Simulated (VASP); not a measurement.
## GaAs: structure and properties in VASP

What structure and properties does LDA give GaAs, and how near are they to the measured ones? The steps: full relaxation (LDA), second relaxation, density, ELF and potential (LDA), bands along the symmetry lines (LDA), total and projected DOS (LDA), vibrations at Γ (LDA), independent-particle dielectric function (LDA), bands along the symmetry lines (LDA + SOC), band structure (HSE06) and bands along the symmetry lines (TB-mBJ). The start is a cell from a database of measured crystal structures.

Main program and level: VASP 6.6.1; LDA; plane waves and PAW (Ga_d, As), in the first sound run; inputs show where later runs differ.

The experiments to compare with:

“Investigation of Radiation Effect on Structural and Optical Properties of GaAs under High-Energy Electron Irradiation” (2022, pmc:9457441) reports for GaAs, zincblende, by high-resolution XRD, reciprocal space mapping (commercial semi-insulating (001) wafer, relaxed): lattice constant a (cubic a from (004) reciprocal space maps; peak position was aligned …) 5.653 Å [Peak position aligned to 66.049 deg for all samples, so the value is effectively fixed by …].

For GaAs, zincblende (semi-insulating GaAs(001) reference substrate with native oxide, 300 K), “Evidence of valence band perturbations in GaAsN/GaAs(001): A combined variable-angle spectroscopic ellipsometry and modulated photoreflectance investigation” (2008, arxiv:0805.2212) gives, by variable-angle spectroscopic ellipsometry, parametric critical-point fit: band gap (direct gap E0 at Gamma from ellipsometry) 1.412 ± 0.01 eV.

## 1. Set-up

Before any relaxation, the start is as follows. It takes space group F-43m (No. 216, cubic). The conventional cell has a = 5.654 Å, b = 5.654 Å, c = 5.654 Å, α = 90.00°, β = 90.00°, γ = 90.00°. Nearest to Ga lie 4 As at 2.45 Å. As has 4 Ga at 2.45 Å nearest. Farther neighbours are not listed.

## 2. Full relaxation (LDA)

Properties are meant for the cell that this level of theory prefers, so cell and atoms are relaxed first (ISIF = 3) until forces and stress are small; EDIFFG sets the threshold. LDA, the lowest rung, knows the local density alone.

The input, INCAR:

```
SYSTEM = GaAs
PREC = Accurate
ENCUT = 400
EDIFF = 1E-06
NELM = 100
ISMEAR = 0
SIGMA = 0.05
LREAL = .FALSE.
ALGO = Normal
GGA = CA
NBANDS = 15
LORBIT = 11
LWAVE = .FALSE.
LCHARG = .FALSE.
KPAR = 2
IBRION = 2
NSW = 60
ISIF = 3
EDIFFG = -0.01
```

The input, POSCAR:

```
GaAs
1.0
    0.0000000000      2.8268500000      2.8268500000
    2.8268500000      0.0000000000      2.8268500000
    2.8268500000      2.8268500000      0.0000000000
Ga As
1 1
Direct
    0.0000000000      0.0000000000      0.0000000000
    0.2500000000      0.2500000000      0.2500000000
```

The input, KPOINTS:

```
Automatic mesh
0
Gamma
7 7 7
0 0 0
```

PAW data sets: Ga_d and As (LDA family, release 64).

The run is started by

```sh
mpirun -np 2 vasp_std
```

What it wrote:

```text
[banner, memory and clock lines left out]
running    2 mpi-ranks, on    1 nodes
 distrk:  each k-point on    1 cores,    2 groups
 distr:  one band on    1 cores,    1 groups

 POSCAR found type information on POSCAR GaAs
 POSCAR found :  2 types and       2 ions
 LDA part: xc-table for (Slater(with rela. corr.)+CA(PZ))
 , standard interpolation
 POSCAR, INCAR and KPOINTS ok, starting setup
 FFT: planning ... GRIDC
 FFT: planning ... GRID_SOFT
 FFT: planning ... GRID
 WAVECAR not read
 entering main loop
       N       E                     dE             d eps       ncg     rms          rms(c)
DAV:   1     0.789281490106E+02    0.78928E+02   -0.80905E+03   600   0.143E+03
DAV:   2    -0.337667849479E+01   -0.82305E+02   -0.78836E+02   649   0.297E+02
DAV:   3    -0.974768494273E+01   -0.63710E+01   -0.63512E+01   726   0.680E+01
DAV:   4    -0.985144192074E+01   -0.10376E+00   -0.10374E+00   736   0.972E+00
DAV:   5    -0.985287879340E+01   -0.14369E-02   -0.14369E-02   768   0.103E+00    0.299E+00
DAV:   6    -0.966844440594E+01    0.18443E+00   -0.23053E-01   921   0.859E+00    0.175E+00
DAV:   7    -0.962783032915E+01    0.40614E-01   -0.63707E-02   815   0.192E+00    0.524E-01
DAV:   8    -0.962455404508E+01    0.32763E-02   -0.89170E-03   775   0.108E+00    0.100E-01
DAV:   9    -0.962453184328E+01    0.22202E-04   -0.71214E-04   755   0.346E-01    0.433E-02
DAV:  10    -0.962453789110E+01   -0.60478E-05   -0.38965E-05   878   0.624E-02    0.229E-02
DAV:  11    -0.962454293623E+01   -0.50451E-05   -0.65815E-06   719   0.402E-02    0.220E-03
DAV:  12    -0.962454282790E+01    0.10834E-06   -0.38349E-07   468   0.918E-03
   1 F= -.96245428E+01 E0= -.96245428E+01  d E =-.962454E+01
 curvature:   0.00 expect dE= 0.000E+00 dE for cont linesearch  0.000E+00
 trial: gam= 0.00000 g(F)=  0.305E-45 g(S)=  0.194E-01 ort = 0.000E+00 (trialstep = 0.100E+01)
 search vector abs. value=  0.194E-01
 bond charge predicted
       N       E                     dE             d eps       ncg     rms          rms(c)
DAV:   1    -0.985793603231E+01   -0.23339E+00   -0.26717E+00   747   0.290E+01    0.277E+00
DAV:   2    -0.967734510100E+01    0.18059E+00   -0.32088E-01   740   0.147E+01    0.121E+00
DAV:   3    -0.963497405986E+01    0.42371E-01   -0.36608E-02   761   0.353E+00    0.313E-01
DAV:   4    -0.963037210051E+01    0.46020E-02   -0.41199E-03   647   0.730E-01    0.975E-02
DAV:   5    -0.962970132624E+01    0.67077E-03   -0.36903E-04   734   0.251E-01    0.179E-02
DAV:   6    -0.962969690529E+01    0.44210E-05   -0.16680E-05   869   0.322E-02    0.109E-02
DAV:   7    -0.962969692213E+01   -0.16837E-07   -0.13663E-06   448   0.166E-02
   2 F= -.96296969E+01 E0= -.96296969E+01  d E =-.515409E-02
 trial-energy change:   -0.005154  1 .order   -0.005010   -0.019379    0.009358
 step:   0.6809(harm=  0.6744)  dis= 0.00000  next Energy=    -9.631185 (dE=-0.664E-02)
 bond charge predicted
       N       E                     dE             d eps       ncg     rms          rms(c)
DAV:   1    -0.965418382910E+01   -0.24487E-01   -0.28245E-01   740   0.101E+01    0.864E-01
DAV:   2    -0.963626588195E+01    0.17918E-01   -0.28942E-02   740   0.364E+00    0.394E-01
DAV:   3    -0.963171930393E+01    0.45466E-02   -0.48362E-03   761   0.133E+00    0.855E-02
DAV:   4    -0.963129961045E+01    0.41969E-03   -0.45737E-04   739   0.292E-01    0.306E-02
DAV:   5    -0.963123283909E+01    0.66771E-04   -0.34107E-05   714   0.768E-02    0.708E-03
DAV:   6    -0.963123173583E+01    0.11033E-05   -0.23949E-06   571   0.214E-02    0.434E-03
DAV:   7    -0.963123167405E+01    0.61777E-07   -0.39675E-07   321   0.120E-02
   3 F= -.96312317E+01 E0= -.96312317E+01  d E =-.668885E-02
 curvature:  -0.34 expect dE=-0.320E-07 dE for cont linesearch -0.320E-07
 trial: gam=-0.00221 g(F)=  0.194E-45 g(S)=  0.951E-07 ort = 0.429E-04 (trialstep = 0.936E+00)
 search vector abs. value=  0.100E-09
 reached required accuracy - stopping structural energy minimisation
```

It took 7.6 s on 2 MPI ranks of Intel Xeon Platinum 8488C (Sapphire Rapids), shared host; peak memory 0.27 GiB; 14 s of CPU time.

The logs omit lines about the potential files and the build; timing stands in the text.

Parts of OUTCAR (step 2):

```text
ion  position               nearest neighbor table
   1  0.000  0.000  0.000-   2 2.45   2 2.45   2 2.45   2 2.45
   2  0.250  0.250  0.250-   1 2.45   1 2.45   1 2.45   1 2.45

  LATTYP: Found a face centered cubic cell.
 ALAT       =     5.6537000000

 Subroutine GETGRP returns: Found 24 space group operations
 (whereof 24 operations were pure point group operations)

The static configuration has the point symmetry T_d .

 Found     20 irreducible k-points:

   k-points           NKPTS =     20   k-points in BZ     NKDIM =     20   number of bands    NBANDS=     15

   dimension x,y,z NGX =    28 NGY =   28 NGZ =   28
   dimension x,y,z NGXF=    56 NGYF=   56 NGZF=   56

   ENCUT  =  400.0 eV  29.40 Ry    5.42 a.u.   6.52  6.52  6.52*2*pi/ulx,y,z

   NELECT =      18.0000    total number of electrons

 k-points in reciprocal lattice and weights: Automatic mesh
   0.00000000  0.00000000  0.00000000       0.003
   0.14285714  0.00000000  0.00000000       0.023
   0.28571429  0.00000000  0.00000000       0.023
   0.42857143  0.00000000  0.00000000       0.023
   0.14285714  0.14285714  0.00000000       0.017
   0.28571429  0.14285714  0.00000000       0.070
   0.42857143  0.14285714  0.00000000       0.070
  -0.42857143  0.14285714  0.00000000       0.070
  -0.28571429  0.14285714  0.00000000       0.070
[...]
-0.42857143  0.42857143  0.14285714       0.070
  -0.28571429  0.42857143  0.14285714       0.070

 average (electrostatic) potential at core
       1 -67.3099       2 -53.5534

 E-fermi :   4.2832

 k-point     1 :       0.0000    0.0000    0.0000
  band No.  band energies     occupation
    ...
      5     -10.8452      2.00000
      6      -8.8989      2.00000
      7       4.0527      2.00000
      8       4.0527      2.00000
      9       4.0527      2.00000
     10       4.5763      0.00000
     11       7.7289      0.00000
     12       7.7289      0.00000
     13       7.7289      0.00000
     14      11.4749      0.00000
    ...

 k-point     2 :       0.1429    0.0000    0.0000
  band No.  band energies     occupation
    ...
      5     -10.8451      2.00000
      6      -8.6530      2.00000
      7       1.7118      2.00000
      8       3.7414      2.00000
      9       3.7414      2.00000
     10       5.6676      0.00000
     11       8.1769      0.00000
     12       8.1769      0.00000
     13       8.4024      0.00000
     14      12.6552      0.00000
    ...

 k-point     3 :       0.2857    0.0000    0.0000
  band No.  band energies     occupation
    ...
      5     -10.8442      2.00000
      6      -7.9832      2.00000
      7      -0.7710      2.00000
      8       3.2249      2.00000
      9       3.2249      2.00000
     10       5.3424      0.00000
     11       8.6834      0.00000
     12       8.6834      0.00000
     13      10.5820      0.00000
     14      12.7322      0.00000
    ...

  Total       -0.0011461     -0.0011461     -0.0011461      0.0000000     -0.0000000      0.0000000
  in kB       -0.0416995     -0.0416995     -0.0416995      0.0000000     -0.0000000      0.0000000
  external PRESSURE =      -0.0416995 kB  Pullay stress =       0.0000000 kB

  energy-cutoff  :      400.00
  volume of cell :       44.04
      direct lattice vectors                 reciprocal lattice vectors
    -0.000000000  2.802824439  2.802824439    -0.178391480  0.178391480  0.178391480
     2.802824439  0.000000000  2.802824439     0.178391480 -0.178391480  0.178391480
     2.802824439  2.802824439 -0.000000000     0.178391480  0.178391480 -0.178391480

 POSITION                                       TOTAL-FORCE (eV/Angst)
 -----------------------------------------------------------------------------------
      0.00000      0.00000      0.00000        -0.000000     -0.000000      0.000000
      1.40141      1.40141      1.40141         0.000000      0.000000     -0.000000
 -----------------------------------------------------------------------------------
    total drift:                                0.000001      0.000001      0.000001

  FREE ENERGIE OF THE ION-ELECTRON SYSTEM (eV)
  ---------------------------------------------------
  free  energy   TOTEN  =        -9.6312316741 eV

  energy  without entropy=       -9.6312316741  energy(sigma->0) =       -9.63123167

 reached required accuracy - stopping structural energy minimisation

 total charge
# of ion       s       p       d       tot
------------------------------------------
    1        0.893   0.833   9.998  11.724
    2        1.214   1.615   0.033   2.862
--------------------------------------------------
tot          2.107   2.448  10.031  14.586

[... 3 further parts left out ...]
```

CONTCAR:

```
GaAs
   1.00000000000000
    -0.0000000000000000    2.8028244385736842    2.8028244385736842
     2.8028244385736842    0.0000000000000000    2.8028244385736842
     2.8028244385736842    2.8028244385736842   -0.0000000000000000
  Ga              As
     1     1
Direct
     0.0000000000000000    0.0000000000000000    0.0000000000000000
     0.2500000000000000    0.2500000000000000    0.2500000000000000
```

The gap is read on the k-mesh alone, so it is an upper bound where the band edges lie off the mesh. The run keeps the 24 symmetry operations of its start, so it cannot find a distortion of lower symmetry.

The steps of the relaxation:

| step | energy less that of the first step (eV) | largest force (eV/Å) | pressure (GPa) | volume (Å³) |
| --- | --- | --- | --- | --- |
| 1 | 0.0000 | 0.0000 | -1.84 | 45.18 |
| 2 | -0.0052 | 0.0000 | 0.92 | 43.51 |
| 3 | -0.0067 | 0.0000 | 0.00 | 44.04 |

| conventional cell, symmetrised | before | after | change |
| --- | --- | --- | --- |
| a (Å) | 5.654 | 5.606 | -0.8 % |
| b (Å) | 5.654 | 5.606 | -0.8 % |
| c (Å) | 5.654 | 5.606 | -0.8 % |
| volume (Å³/atom) | 22.59 | 22.02 | -2.5 % |

The relaxed structure:

```
Ga As
1.0
     0.00000    2.80282    2.80282
     2.80282    0.00000    2.80282
     2.80282    2.80282    0.00000
Ga As
1 1
Direct
  0.00000 0.00000 0.00000
  0.25000 0.25000 0.25000
```

This step gave:

* electrons: 18
* bands: 15
* irreducible k-points: 20
* symmetry operations: 24
* free energy (TOTEN): -9.631 eV
* Fermi energy: 4.283 eV
* pressure: -0.004170 GPa
* metallic: no
* valence top at k: 0, 0, 0
* conduction bottom at k: 0, 0, 0
* least direct gap at k: 0, 0, 0
* SCF cycles over all ionic steps: 26
* gap on the k-mesh: 0.5236 eV
* least direct gap on the k-mesh: 0.5236 eV

It ends with forces that vanish by symmetry and a pressure of 0.00 GPa. The volume lies -2.5 % from that of the database's start, which holds the thermal and zero-point expansion of its experiment.

## 3. Second relaxation

The basis stayed that of the start cell while the cell moved. A rerun from the cell reached resets it; the error of the finite cutoff stays.

INCAR is that of step 2.

The input, POSCAR:

```
GaAs
1.0
    0.0000000000      2.8028244386      2.8028244386
    2.8028244386      0.0000000000      2.8028244386
    2.8028244386      2.8028244386      0.0000000000
Ga As
1 1
Direct
    0.0000000000      0.0000000000      0.0000000000
    0.2500000000      0.2500000000      0.2500000000
```

KPOINTS is that of step 2.

The run is started by

```sh
mpirun -np 2 vasp_std
```

What it wrote:

```text
[... set-up lines as in an earlier step ...]
 entering main loop
       N       E                     dE             d eps       ncg     rms          rms(c)
DAV:   1     0.716185457382E+02    0.71619E+02   -0.80070E+03   616   0.146E+03
DAV:   2    -0.454285750129E+01   -0.76161E+02   -0.73524E+02   656   0.269E+02
DAV:   3    -0.979156368162E+01   -0.52487E+01   -0.52322E+01   726   0.624E+01
DAV:   4    -0.986600675701E+01   -0.74443E-01   -0.74431E-01   742   0.815E+00
DAV:   5    -0.986716769827E+01   -0.11609E-02   -0.11609E-02   747   0.914E-01    0.308E+00
DAV:   6    -0.967620723620E+01    0.19096E+00   -0.23246E-01   928   0.884E+00    0.181E+00
DAV:   7    -0.963303091126E+01    0.43176E-01   -0.67779E-02   801   0.201E+00    0.527E-01
DAV:   8    -0.962981999060E+01    0.32109E-02   -0.92955E-03   754   0.111E+00    0.109E-01
DAV:   9    -0.962979006158E+01    0.29929E-04   -0.72971E-04   748   0.340E-01    0.423E-02
DAV:  10    -0.962979541240E+01   -0.53508E-05   -0.41386E-05   948   0.692E-02    0.224E-02
DAV:  11    -0.962980036202E+01   -0.49496E-05   -0.66132E-06   698   0.397E-02    0.247E-03
DAV:  12    -0.962980024706E+01    0.11496E-06   -0.39637E-07   454   0.938E-03
   1 F= -.96298002E+01 E0= -.96298002E+01  d E =-.962980E+01
 curvature:   0.00 expect dE= 0.000E+00 dE for cont linesearch  0.000E+00
 trial: gam= 0.00000 g(F)=  0.505E-45 g(S)=  0.180E-05 ort = 0.000E+00 (trialstep = 0.100E+01)
 search vector abs. value=  0.180E-05
 reached required accuracy - stopping structural energy minimisation
```

It took 4 s on 2 MPI ranks; peak memory 0.25 GiB; 7 s of CPU time.

OUTCAR, selected parts (step 3):

```text
  LATTYP: Found a face centered cubic cell.
 ALAT       =     5.6056488772

The static configuration has the point symmetry T_d .

 Found     20 irreducible k-points:

   ENCUT  =  400.0 eV  29.40 Ry    5.42 a.u.   6.46  6.46  6.46*2*pi/ulx,y,z

   NELECT =      18.0000    total number of electrons

 E-fermi :   4.2834

 k-point     1 :       0.0000    0.0000    0.0000
  band No.  band energies     occupation
    ...
      5     -10.8446      2.00000
      6      -8.8991      2.00000
      7       4.0526      2.00000
      8       4.0526      2.00000
      9       4.0526      2.00000
     10       4.5761      0.00000
     11       7.7288      0.00000
     12       7.7288      0.00000
     13       7.7288      0.00000
     14      11.4748      0.00000
    ...

 k-point     2 :       0.1429    0.0000    0.0000
  band No.  band energies     occupation
    ...
      5     -10.8447      2.00000
      6      -8.6532      2.00000
      7       1.7116      2.00000
      8       3.7413      2.00000
      9       3.7413      2.00000
     10       5.6674      0.00000
     11       8.1768      0.00000
     12       8.1768      0.00000
     13       8.4023      0.00000
     14      12.6552      0.00000
    ...

  Total       -0.0049879     -0.0049879     -0.0049879      0.0000000      0.0000000      0.0000000
  in kB       -0.1814711     -0.1814711     -0.1814711      0.0000000      0.0000000      0.0000000
  external PRESSURE =      -0.1814711 kB  Pullay stress =       0.0000000 kB

  energy-cutoff  :      400.00
  volume of cell :       44.04
      direct lattice vectors                 reciprocal lattice vectors
     0.000000000  2.802824439  2.802824439    -0.178391480  0.178391480  0.178391480
     2.802824439  0.000000000  2.802824439     0.178391480 -0.178391480  0.178391480
     2.802824439  2.802824439  0.000000000     0.178391480  0.178391480 -0.178391480

 POSITION                                       TOTAL-FORCE (eV/Angst)
 -----------------------------------------------------------------------------------
      0.00000      0.00000      0.00000        -0.000000     -0.000000     -0.000000
      1.40141      1.40141      1.40141         0.000000      0.000000      0.000000
 -----------------------------------------------------------------------------------
    total drift:                                0.000001      0.000001      0.000001

  FREE ENERGIE OF THE ION-ELECTRON SYSTEM (eV)
  ---------------------------------------------------
  free  energy   TOTEN  =        -9.6298002471 eV

  energy  without entropy=       -9.6298002471  energy(sigma->0) =       -9.62980025

[... 6 parts as in an earlier step ...]

[... 6 further parts left out ...]
```

CONTCAR:

```
GaAs
   1.00000000000000
     0.0000000000000000    2.8028244386000001    2.8028244386000001
     2.8028244386000001    0.0000000000000000    2.8028244386000001
     2.8028244386000001    2.8028244386000001    0.0000000000000000
  Ga              As
     1     1
Direct
     0.0000000000000000    0.0000000000000000    0.0000000000000000
     0.2500000000000000    0.2500000000000000    0.2500000000000000
```

Little changed from the start: no atom moved by 0.005 Å and no cell edge by 0.1 %.

This step gave:

* free energy (TOTEN): -9.630 eV
* pressure: -0.01815 GPa
* SCF cycles over all ionic steps: 12
* gap on the k-mesh: 0.5235 eV
* least direct gap on the k-mesh: 0.5235 eV

It ends with forces that vanish by symmetry and a pressure of -0.02 GPa. The volume moved by under 0.01 %: the run met its threshold at the first step.

(Part 1 of 7 ends here.)

[Lines on the potential files, build, host, timing and source positions are cut from VASP's logs without a mark.]

[Logs are printed without paths, hosts, clocks, repeated set-up lines and the standing remarks that a program may print on its own settings, such as how far it seeks lower states.]

[Hosts, paths, dates, database ids (printed as entryN), source tags and the programs' standing remarks are cut or masked in the printed files.]

[A measured line is paired with the nearest computed mode of its activity, which favours agreement.]

[In band tables of VASP the shares of atoms and orbitals are scaled to a sum of 1 inside the atoms' spheres.]
